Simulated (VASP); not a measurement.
# A VASP study of ZrSe3 (LDA): structure first, properties next, part 7 of 7

Aim: relax ZrSe3, then compute properties on the relaxed cell. The start is a cell from a database of measured crystal structures.

VASP 6.6.1; LDA; plane waves and PAW (Zr_sv, Se).

So far. Step 14 (Volume scan with LDA, volume scale 1.06): The pressure falls from -3.53 to -5.02 GPa. The parabola predicted -4.99 GPa, +0.04 GPa off. Step 16 (Fit for LDA): The fitted volume lies +0.09 % from the relaxed one. The atoms bear forces along the scan, since they were held; freeing them would lower the modulus.

**17. Ionic relaxation at fixed cell (LDA), changed input**

This step: LDA; plane waves and PAW (Zr_sv, Se) (VASP 6.6.1).

This run is made with a changed input; what comes of it follows.

INCAR

```
SYSTEM = ZrSe3
PREC = Low
ENCUT = 180
EDIFF = 1E-06
NELM = 58
ISMEAR = 0
SIGMA = 0.05
LREAL = .FALSE.
ALGO = Normal
GGA = CA
NBANDS = 38
LASPH = .TRUE.
LORBIT = 11
LWAVE = .FALSE.
LCHARG = .FALSE.
KPAR = 4
IBRION = 2
NSW = 30
ISIF = 2
EDIFFG = -0.01
```

POSCAR

```
ZrSe3
1.0
    5.2910288191      0.0000000000      0.0723775322
    0.0000000000      3.6394842878      0.0000000000
   -1.0770627976      0.0000000000      9.1246278016
Zr Se
2 6
Direct
    0.2797387606      0.2500000000      0.6656053252
    0.7202612394      0.7500000000      0.3343946748
    0.7608514160      0.2500000000      0.5586157873
    0.2391485840      0.7500000000      0.4413842127
    0.4574537842      0.2500000000      0.1646723995
    0.5425462158      0.7500000000      0.8353276005
    0.9187810535      0.2500000000      0.1621993837
    0.0812189465      0.7500000000      0.8378006163
```

KPOINTS

```
Automatic mesh
0
Gamma
4 5 2
0 0 0
```

PAW data sets: Zr_sv and Se (LDA family, release 64).

On the command line:

```console
$ mpirun -np 4 vasp_std
```

The program printed:

```text
[... set-up lines as in an earlier step ...]
 entering main loop
       N       E                     dE             d eps       ncg     rms          rms(c)
DAV:   1     0.223354002570E+03    0.22335E+03   -0.16599E+04  1576   0.649E+02
DAV:   2    -0.312485513328E+02   -0.25460E+03   -0.24814E+03  1706   0.208E+02
DAV:   3    -0.533767943965E+02   -0.22128E+02   -0.21954E+02  1992   0.498E+01
DAV:   4    -0.544496706564E+02   -0.10729E+01   -0.10712E+01  2020   0.100E+01
DAV:   5    -0.544644606651E+02   -0.14790E-01   -0.14787E-01  1868   0.122E+00    0.261E+01
DAV:   6    -0.520407906192E+02    0.24237E+01   -0.77778E+00  1580   0.115E+01    0.125E+01
DAV:   7    -0.518863815220E+02    0.15441E+00   -0.10428E+00  1874   0.405E+00    0.349E+00
DAV:   8    -0.518854189295E+02    0.96259E-03   -0.13791E-01  1836   0.137E+00    0.849E-01
DAV:   9    -0.518842465881E+02    0.11723E-02   -0.10747E-02  1818   0.441E-01    0.409E-01
DAV:  10    -0.518839684905E+02    0.27810E-03   -0.25819E-03  1624   0.233E-01    0.977E-02
DAV:  11    -0.518839615937E+02    0.68968E-05   -0.41797E-04  1660   0.789E-02    0.387E-02
DAV:  12    -0.518839592264E+02    0.23673E-05   -0.20402E-05  1754   0.146E-02    0.160E-02
DAV:  13    -0.518839585967E+02    0.62970E-06   -0.48978E-06  1496   0.937E-03
   1 F= -.51883959E+02 E0= -.51882186E+02  d E =-.518840E+02
 curvature:   0.00 expect dE= 0.000E+00 dE for cont linesearch  0.000E+00
 trial: gam= 0.00000 g(F)=  0.753E-03 g(S)=  0.000E+00 ort = 0.000E+00 (trialstep = 0.100E+01)
 search vector abs. value=  0.753E-03
 bond charge predicted
       N       E                     dE             d eps       ncg     rms          rms(c)
DAV:   1    -0.518844198936E+02   -0.46067E-03   -0.41608E-02  1452   0.991E-01    0.135E-01
DAV:   2    -0.518845344294E+02   -0.11454E-03   -0.17528E-03  1650   0.166E-01    0.363E-02
DAV:   3    -0.518845345621E+02   -0.13268E-06   -0.48805E-05  2010   0.252E-02    0.222E-02
DAV:   4    -0.518845338724E+02    0.68970E-06   -0.56020E-06  1530   0.959E-03
   2 F= -.51884534E+02 E0= -.51882547E+02  d E =-.575276E-03
[...]
3 F= -.51884799E+02 E0= -.51882562E+02  d E =-.840273E-03
[...]
4 F= -.51884805E+02 E0= -.51882531E+02  d E =-.846164E-03
[...]
5 F= -.51884962E+02 E0= -.51882641E+02  d E =-.156806E-03
[...]
6 F= -.51884979E+02 E0= -.51882638E+02  d E =-.174658E-03
 curvature:  -1.16 expect dE=-0.778E-04 dE for cont linesearch -0.355E-09
 trial: gam= 0.38941 g(F)=  0.673E-04 g(S)=  0.000E+00 ort =-0.267E-06 (trialstep = 0.139E+01)
 search vector abs. value=  0.102E-03
 bond charge predicted
       N       E                     dE             d eps       ncg     rms          rms(c)
DAV:   1    -0.518850162156E+02   -0.36226E-04   -0.11540E-02  1392   0.553E-01    0.457E-02
DAV:   2    -0.518850521630E+02   -0.35947E-04   -0.46344E-04  1632   0.871E-02    0.151E-02
DAV:   3    -0.518850517864E+02    0.37659E-06   -0.10714E-05  1842   0.117E-02    0.103E-02
DAV:   4    -0.518850513684E+02    0.41796E-06   -0.17799E-06  1054   0.605E-03
   7 F= -.51885051E+02 E0= -.51882700E+02  d E =-.719497E-04
 trial-energy change:   -0.000072  1 .order   -0.000072   -0.000093   -0.000050
 step:   3.0121(harm=  3.0121)  dis= 0.00304  next Energy=   -51.885081 (dE=-0.101E-03)
 reached required accuracy - stopping structural energy minimisation
```

Wall time 13 s (4 MPI ranks of AMD EPYC 7R43, shared host); peak memory 0.43 GiB; 50 s of CPU time.

From OUTCAR (step 17):

```text
   ENCUT  =  180.0 eV  13.23 Ry    3.64 a.u.   5.79  3.98 10.05*2*pi/ulx,y,z

   NELECT =      60.0000    total number of electrons

 E-fermi :   5.3816

 k-point     1 :       0.0000    0.0000    0.0000
  band No.  band energies     occupation
    ...
     25       4.5104      2.00000
     26       4.8126      2.00000
     27       4.8264      2.00000
     28       4.9896      2.00000
     29       5.3687      1.28379
     30       5.8125      0.00000
     31       6.3051      0.00000
     32       6.5285      0.00000
     33       8.3227      0.00000
     34       8.4971      0.00000
    ...

  Total      -14.2837596    -14.8753637    -14.9521267      0.0000000      0.0000000      0.0100745
  in kB     -130.0341114   -135.4198586   -136.1186805      0.0000000      0.0000000      0.0917148
  external PRESSURE =    -133.8575502 kB  Pullay stress =       0.0000000 kB

 POSITION                                       TOTAL-FORCE (eV/Angst)
 -----------------------------------------------------------------------------------
      0.76326      0.90987      6.10119         0.001364      0.000000     -0.002451
      3.45071      2.72961      3.09582        -0.001364     -0.000000      0.002451
      3.42566      0.90987      5.15425        -0.002255     -0.000000     -0.009403
      0.78831      2.72961      4.04275         0.002255     -0.000000      0.009403
      2.23772      0.90987      1.53113         0.001026     -0.000000     -0.006951
      1.97625      2.72961      7.66588        -0.001026     -0.000000      0.006951
      4.69456      0.90987      1.54269         0.005416     -0.000000     -0.005569
     -0.48059      2.72961      7.65431        -0.005416      0.000000      0.005569
 -----------------------------------------------------------------------------------
    total drift:                               -0.000000      0.000000      0.000000

  FREE ENERGIE OF THE ION-ELECTRON SYSTEM (eV)
  ---------------------------------------------------
  free  energy   TOTEN  =       -51.8850513684 eV

  energy  without entropy=      -51.8803485689  energy(sigma->0) =      -51.88269997

[... 7 parts as in an earlier step ...]

[... 10 further parts left out ...]
```

The run converged, but on settings that are not sound, so its numbers are not to be trusted.

The fault in the input: cutoff too low (ENCUT = 180 and PREC = "Low"). Raise ENCUT.

**18. Summary of results**

| Property | Result |
| --- | --- |
| relaxed volume | 22.00 Å³/atom |
| relaxed conventional cell a, b, c | 5.292, 3.639, 9.188 Å; angles 90.0, 95.9, 90.0° |
| space group after relaxing, within 0.02 Å | P2_1/m (No. 11) |
| band gap | none, a metal |
| DOS at the Fermi level | 1.31 states/eV/cell |
| highest zone-centre mode | 266 cm⁻¹ |
| imaginary zone-centre modes | 1, down to 72i cm⁻¹ |
| bulk modulus from the fit | 97.3 GPa |
| volume from the fit | 22.0 Å³/atom |

With LDA, ZrSe3 relaxes to 22.00 Å³/atom in space group P2_1/m (held by the symmetry of the run), comes out as a metal and has a bulk modulus of 97.3 GPa at fixed shape and positions, an upper bound. Against the listed cell the volume lies -7.3 % (a -2.2 %, b -2.9 %, c -2.7 %). Band structure (LDA): Of the bands kept, 2 cross the Fermi level on this path. Vibrations at Γ (LDA): The highest mode in this list at Γ, 265.6 cm⁻¹, has its largest share on Zr (53 % of the kinetic energy). 1 mode is imaginary, down to 71.5i cm⁻¹: the energy falls along it. Spin-orbit coupling is left out; it would split some degenerate bands. The k-sampling is coarse for a metal, so the Fermi level, pressures and the shape of the cell carry errors. On so coarse a mesh, imaginary modes of a metal may be numerical noise or a true instability. The bonds form layers, and without a dispersion term the spacing between them, and what depends on it, is unreliable. No search among competing phases was made, and a listed structure need not be the one stable at ambient conditions. All values are for a static lattice at zero temperature.

[Lines on the potential files, build, host, timing and source positions are cut from VASP's logs without a mark.]

[Logs are printed without paths, hosts, clocks, repeated set-up lines and the standing remarks that a program may print on its own settings, such as how far it seeks lower states.]

[Hosts, paths, dates, database ids (printed as entryN), source tags and the programs' standing remarks are cut or masked in the printed files.]

[A measured line is paired with the nearest computed mode of its activity, which favours agreement.]

[In band tables of VASP the shares of atoms and orbitals are scaled to a sum of 1 inside the atoms' spheres.]
